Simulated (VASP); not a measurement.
# CrB2W (Amm2) in VASP: a series of runs

Runs on CrB2W. Level: PBEsol. Tasks: single point.

All numbers are computed with VASP 6.6.1; they aren't measurements. Logs are shortened: lines on timing, memory, paths and dates and some standing lists are left out, and cuts for length are marked.

## (1) The cell of the first run

Symmetry: Amm2, No. 38, orthorhombic system. Conventional cell: a = 2.940 Å, b = 2.995 Å, c = 8.000 Å, α = 90.00°, β = 90.00°, γ = 90.00°. W (site symmetry mm2) has 7 B at 2.22 to 2.29 Å and 6 Cr at 2.69 to 2.75 Å and 4 W at 2.94 to 3.00 Å within 3.0 Å. Within 3.0 Å of Cr (site symmetry mm2) lie 7 B at 2.18 to 2.41 Å and 6 W at 2.69 to 2.75 Å and 4 Cr at 2.94 to 3.00 Å. Within 2.5 Å of B (site symmetry mm2) lie 2 B at 1.77 Å and 3 Cr at 2.19 to 2.41 Å and 4 W at 2.22 Å. Within 2.4 Å of B (site symmetry mm2) lie 2 B at 1.77 Å and 4 Cr at 2.18 Å and 3 W at 2.28 to 2.29 Å.

## (2) Single point, PBEsol, collinear spin, ferromagnetic start (8.81 Å³/atom)

Input file INCAR:

```
SYSTEM = CrB2W
PREC     = Accurate       ! precision mode
ENCUT    = 500            ! plane-wave cutoff, eV
EDIFF    = 1E-6           ! SCF threshold, eV
ISMEAR   = -1             ! smearing method
SIGMA    = 0.05           ! smearing width, eV
LREAL    = .False.        ! projectors in reciprocal space
LASPH    = .True.         ! aspherical terms in the spheres
NELM     = 200            ! most SCF steps
ALGO     = Normal         ! electronic algorithm
ISIF     = 2              ! what is computed and relaxed
LWAVE    = .False.        ! write WAVECAR
LCHARG   = .True.         ! write CHGCAR
ISPIN    = 2              ! spin polarisation
MAGMOM   = 0 3 0 0        ! initial moments
LORBIT   = 11             ! projections on sites
LMAXMIX  = 4              ! l up to which the mixer works
GGA      = PS             ! functional
LELF     = .True.         ! ELF
LVHAR    = .True.       
NBANDS   = 28             ! bands
GGA_COMPAT= .False.
```

Input file KPOINTS:

```
regular mesh
0
Gamma
  9 9 9
  0 0 0
```

Input file POSCAR:

```
CrB2W
1.0
    2.9402201919      0.0000000000      0.0000000000
    0.0000000000      1.4976995069      3.9998506032
    0.0000000000     -1.4976995069      3.9998506032
W Cr B
1 1 2
Direct
    0.5000000000      0.8513067300      0.8513067300
    0.0000000000      0.1412049100      0.1412049100
    0.0000000000      0.4419606100      0.4419606100
    0.5000000000      0.5655267500      0.5655267500
```

Potentials or basis: VASP PAW PBE potentials, release 64 (W_sv, Cr_pv, B).

Started as:

```sh
$ cat potpaw_PBE.64/W_sv/POTCAR potpaw_PBE.64/Cr_pv/POTCAR potpaw_PBE.64/B/POTCAR > POTCAR
$ mpirun -np 1 vasp_std > vasp.out
```

OUTCAR:

```text
SYSTEM = CrB2W
   PREC = Accurate
   ENCUT = 500
   EDIFF = 1E-6
   ISMEAR = -1
   LREAL = .False.
   LASPH = .True.
   NELM = 200
   ISIF = 2
   ISPIN = 2
   LORBIT = 11
   GGA = PS

 ion  position               nearest neighbor table
   1  0.500  0.851  0.851-   3 2.22   3 2.22   3 2.22   3 2.22   4 2.28   4 2.28   4 2.29   2 2.69
                             2 2.69   2 2.69   2 2.69   2 2.75   2 2.75
   2  0.000  0.141  0.141-   4 2.18   4 2.18   4 2.18   4 2.18   3 2.19   3 2.19   3 2.41   1 2.69
                             1 2.69   1 2.69   1 2.69   1 2.75   1 2.75
   3  0.000  0.442  0.442-   4 1.77   4 1.77   2 2.19   2 2.19   1 2.22   1 2.22   1 2.22   1 2.22
                             2 2.41
   4  0.500  0.566  0.566-   3 1.77   3 1.77   2 2.18   2 2.18   2 2.18   2 2.18   1 2.28   1 2.28
                             1 2.29

  LATTYP: Found a base centered orthorhombic cell.
 ALAT       =     2.9953990138
 B/A-ratio  =     2.6706629633
 C/A-ratio  =     0.9815788075

  Lattice vectors:

 A1 = (   0.0000000000,   1.4976995069,  -3.9998506032)
 A2 = (   0.0000000000,   1.4976995069,   3.9998506032)
 A3 = (   2.9402201919,   0.0000000000,   0.0000000000)

Analysis of symmetry for initial positions (statically):
=====================================================================
 Subroutine PRICEL returns:
 Original cell was already a primitive cell.

 Routine SETGRP: Setting up the symmetry group for a
 base centered orthorhombic supercell.

 Subroutine GETGRP returns: Found  4 space group operations
 (whereof  4 operations were pure point group operations)
 out of a pool of  8 trial point group operations.

The static configuration has the point symmetry C_2v.

Analysis of symmetry for dynamics (positions and initial velocities):
=====================================================================
 Subroutine PRICEL returns:
 Original cell was already a primitive cell.

 Routine SETGRP: Setting up the symmetry group for a
 base centered orthorhombic supercell.

 Subroutine GETGRP returns: Found  4 space group operations
 (whereof  4 operations were pure point group operations)
 out of a pool of  8 trial point group operations.

The dynamic configuration has the point symmetry C_2v.

Analysis of structural, dynamic, and magnetic symmetry:
=====================================================================
 Subroutine PRICEL returns:
 Original cell was already a primitive cell.

 Routine SETGRP: Setting up the symmetry group for a
 base centered orthorhombic supercell.

 Subroutine GETGRP returns: Found  4 space group operations
 (whereof  4 operations were pure point group operations)
 out of a pool of  8 trial point group operations.

The overall configuration has the point symmetry C_2v.

 Subroutine INISYM returns: Found  4 space group operations
 (whereof  4 operations are pure point group operations),
 and found     1 'primitive' translations

----------------------------------------------------------------------------------------

                                     Primitive cell

  volume of cell :      35.2272

  direct lattice vectors                    reciprocal lattice vectors
     2.940220192  0.000000000  0.000000000     0.340110582  0.000000000  0.000000000
     0.000000000  1.497699507  3.999850603     0.000000000  0.333845339  0.125004669
     0.000000000 -1.497699507  3.999850603     0.000000000 -0.333845339  0.125004669

  length of vectors
     2.940220192  4.271054748  4.271054748     0.340110582  0.356481245  0.356481245

  position of ions in fractional coordinates (direct lattice)
     0.500000000  0.851306730  0.851306730
     0.000000000  0.141204910  0.141204910
     0.000000000  0.441960610  0.441960610
     0.500000000  0.565526750  0.565526750

  ion indices of the primitive-cell ions
   primitive index   ion index
                 1           1
                 2           2
                 3           3
                 4           4

----------------------------------------------------------------------------------------

 KPOINTS: regular mesh

Automatic generation of k-mesh.
 Grid dimensions read from file:
 generate k-points for:    9    9    9

 Generating k-lattice:

[... 21 lines left out ...]
  0.333333  0.000000  0.000000      2.000000
  0.444444  0.000000  0.000000      2.000000
  0.000000  0.111111 -0.000000      4.000000
[... 16 lines left out ...]
  0.222222  0.444444 -0.000000      8.000000
  0.333333  0.444444 -0.000000      8.000000
 [... further k-points ...]
   k-points           NKPTS =    125   k-points in BZ     NKDIM =    125   number of bands    NBANDS=     28
   number of dos      NEDOS =    301   number of ions     NIONS =      4
   total plane-waves  NPLWV =  24576
   dimension x,y,z NGX =    24 NGY =   32 NGZ =   32
   dimension x,y,z NGXF=    48 NGYF=   64 NGZF=   64
   ions per type =               1   1   2
   NGX,Y,Z   is equivalent  to a cutoff of  13.57, 12.46, 12.46 a.u.
   NGXF,Y,Z  is equivalent  to a cutoff of  27.14, 24.91, 24.91 a.u.
 SYSTEM =  CrB2W
   PREC   = accura    normal or accurate (medium, high low for compatibility)
   ISTART =      0    job   : 0-new  1-cont  2-samecut
   ICHARG =      2    charge: 1-file 2-atom 10-const
   ISPIN  =      2    spin polarized calculation?
   LNONCOLLINEAR =      F non collinear calculations
   LSORBIT =      F    spin-orbit coupling
   LASPH  =      T    aspherical Exc in radial PAW
   ENCUT  =  500.0 eV  36.75 Ry    6.06 a.u.   5.36  7.79  7.79*2*pi/ulx,y,z
   NELM   =    200;   NELMIN=  2; NELMDL= -5     # of ELM steps
   EDIFF  = 0.1E-05   stopping-criterion for ELM
   LREAL  =      F    real-space projection
   EDIFFG = 0.1E-04   stopping-criterion for IOM
   NSW    =      0    number of steps for IOM
   IBRION =     -1    ionic relax: 0-MD 1-quasi-New 2-CG
   NFREE  =      0    steps in history (QN), initial steepest desc. (CG)
   ISIF   =      2    stress and relaxation
   ISYM   =      2    0-nonsym 1-usesym 2-fastsym
   POTIM  = 0.5000    time-step for ionic-motion
   TEBEG  =    0.0;   TEEND  =   0.0 temperature during run
   PSTRESS=    0.0 pullay stress
   NELECT =      32.0000    total number of electrons
   NUPDOWN=      -1.0000    fix difference up-down
   EMIN   =  10.00;   EMAX   =-10.00  energy-range for DOS
   EFERMI =   0.00;   METHOD = LEGACY
   ISMEAR =    -1;   SIGMA  =   0.05  broadening in eV -4-tet -1-fermi 0-gaus
   EFERMI_NEDOS =   21; number of points for ismear=-14 and -15
   IALGO  =     38    algorithm
   IMIX   =      4    mixing-type and parameters
     AMIX     =   0.40;   BMIX     =  1.00
     AMIX_MAG =   1.60;   BMIX_MAG =  1.00
  volume/ion in A,a.u.               =       8.81        59.43
  Fermi-wavevector in a.u.,A,eV,Ry     =   1.585497  2.996155 34.202330  2.513800
  Thomas-Fermi vector in A             =   2.684952
   LORBIT       =     11    0 simple, 1 ext, 2 COOP (PROOUT), +10 PAW based schemes
   GGA     = PS    functional components
   LHFCALC =     F    Hartree Fock is set to
   AEXX    =    0.0000 exact exchange contribution
   IVDW    =     0    specifies the selected vdW correction
   LEPSILON=     F    determine dielectric tensor
   LRPA    =     F    only Hartree local field effects (RPA)
 spin polarized calculation
  energy-cutoff  :      500.00
  volume of cell :       35.23
 maximum number of plane-waves:       911
 NGX is ok and might be reduce to    24
   NGX = 11   NGY = 15   NGZ = 15

 number of electron      32.0000003 magnetization      -0.0054733

 number of electron      32.0000004 magnetization       0.0005185

 Free energy of the ion-electron system (eV)
  ---------------------------------------------------
  ext. energy  EPLUGINS =         0.00000000
  ---------------------------------------------------
  free energy    TOTEN  =       -39.95590371 eV

  energy without entropy =      -39.93947496  energy(sigma->0) =      -39.94768933

 E-fermi :  12.2543     XC(G=0): -14.1081

 val. band max:       12.2541416735   @ k =   0.2222   0.4444   0.3333
 cond. band min:      12.2586477173   @ k =   0.0000  -0.4444   0.2222
 fundamental gap:      0.0045060438
 Fermi energy:        12.2542564788

 spin component 1

 k-point     1 :       0.0000    0.0000    0.0000
  band No.  band energies     occupation
      1     -61.9033      1.00000
      2     -31.0811      1.00000
      3     -31.0720      1.00000
      4     -31.0098      1.00000
      5     -26.2892      1.00000
      6     -26.1178      1.00000
[... 733 lines left out ...]
     27      23.7069      0.00000
     28      24.1723      0.00000

 [... further k-points ...]

 spin component 2

 k-point     1 :       0.0000    0.0000    0.0000
  band No.  band energies     occupation
      1     -61.9033      1.00000
      2     -31.0805      1.00000
      3     -31.0716      1.00000
      4     -31.0094      1.00000
      5     -26.2892      1.00000
      6     -26.1178      1.00000
[... 733 lines left out ...]
     27      23.7070      0.00000
     28      24.1724      0.00000

 [... further k-points ...]

------------------------ aborting loop because EDIFF is reached ----------------------------------------

  FORCE on cell =-STRESS in cart. coord.  units (eV):
  Direction    XX          YY          ZZ          XY          YZ          ZX
  --------------------------------------------------------------------------------------
  -------------------------------------------------------------------------------------
  Total        4.4199741      4.3040104      4.5061290      0.0000000      0.0000000      0.0000000
  in kB      201.0258930    195.7517177    204.9443246      0.0000000      0.0000000      0.0000000
  external PRESSURE =     200.5739785 kB  Pullay stress =       0.0000000 kB

 VOLUME and BASIS-vectors are now :
 -----------------------------------------------------------------------------
  energy-cutoff  :      500.00
  volume of cell :       35.23
      direct lattice vectors                 reciprocal lattice vectors
     2.940220192  0.000000000  0.000000000     0.340110582  0.000000000  0.000000000
     0.000000000  1.497699507  3.999850603     0.000000000  0.333845339  0.125004669
     0.000000000 -1.497699507  3.999850603     0.000000000 -0.333845339  0.125004669

 POSITION                                       TOTAL-FORCE (eV/Angst)
 -----------------------------------------------------------------------------------
      1.47011      0.00000      6.81020         0.000000      0.000000     -0.314348
      0.00000      0.00000      1.12960         0.000000      0.000000      0.148671
      0.00000      0.00000      3.53555         0.000000      0.000000     -0.003005
      1.47011      0.00000      4.52405         0.000000      0.000000      0.168682
 -----------------------------------------------------------------------------------
    total drift:                                0.000000      0.000000     -0.000484

  FREE ENERGIE OF THE ION-ELECTRON SYSTEM (eV)
  ---------------------------------------------------
  free  energy   TOTEN  =       -39.9559037068 eV

  energy  without entropy=      -39.9394749599  energy(sigma->0) =      -39.94768933

 total charge

# of ion       s       p       d       tot
------------------------------------------
    1        2.367   6.442   3.613  12.423
    2        0.342   6.451   4.431  11.224
    3        0.704   1.367   0.000   2.071
    4        0.698   1.322   0.000   2.020
--------------------------------------------------
tot          4.111  15.581   8.045  27.737

 magnetization (x)

# of ion       s       p       d       tot
------------------------------------------
    1       -0.000  -0.000  -0.000  -0.000
    2        0.000   0.000   0.000   0.000
    3       -0.000  -0.000   0.000  -0.000
    4       -0.000  -0.000   0.000  -0.000
--------------------------------------------------
tot         -0.000  -0.000   0.000   0.000
```

Run time: 6.1 min. Hardware: 1 thread of Oxide Virtual Turin-like, shared host; peak memory 0.28 GiB.

What came out:

* Free energy: -39.9559 eV
* Pressure: 20.1 GPa
* Largest force: 0.314 eV/Å
* Band gap on the k mesh: zero (filled and empty bands overlap)
* Net moment: 0.00 μB per cell
* Valence electrons inside the program's atomic spheres: W 12.42; Cr 11.22; B 2.07, 2.02

Forces on the atoms (eV/Å):
```
W    0.000  0.000 -0.314
Cr   0.000  0.000  0.149
B    0.000  0.000 -0.003
B    0.000  0.000  0.169
```

Levels at points of the mesh, in eV from the Fermi level:
Spin up:
```
           k point  band 13  band 14  band 15  band 16  band 17  band 18  band 19  band 20
(0.00, 0.00, 0.00)    -4.05    -2.30    -1.04    -0.42    -0.39     0.81     1.55     2.05
```
Spin down:
| k point | band 13 | band 14 | band 15 | band 16 | band 17 | band 18 | band 19 | band 20 |
| --- | --- | --- | --- | --- | --- | --- | --- | --- |
| (0.00, 0.00, 0.00) | -4.05 | -2.30 | -1.04 | -0.42 | -0.38 | 0.81 | 1.55 | 2.05 |

Caveat: the cell stands under pressure; the moments typed at the start vanished in this run; the PAW data sets were made with another functional, which shifts forces and pressure a little; spin-orbit coupling is left out, which moves the levels of the heavy elements.

(Continued in part 2 of 2.)
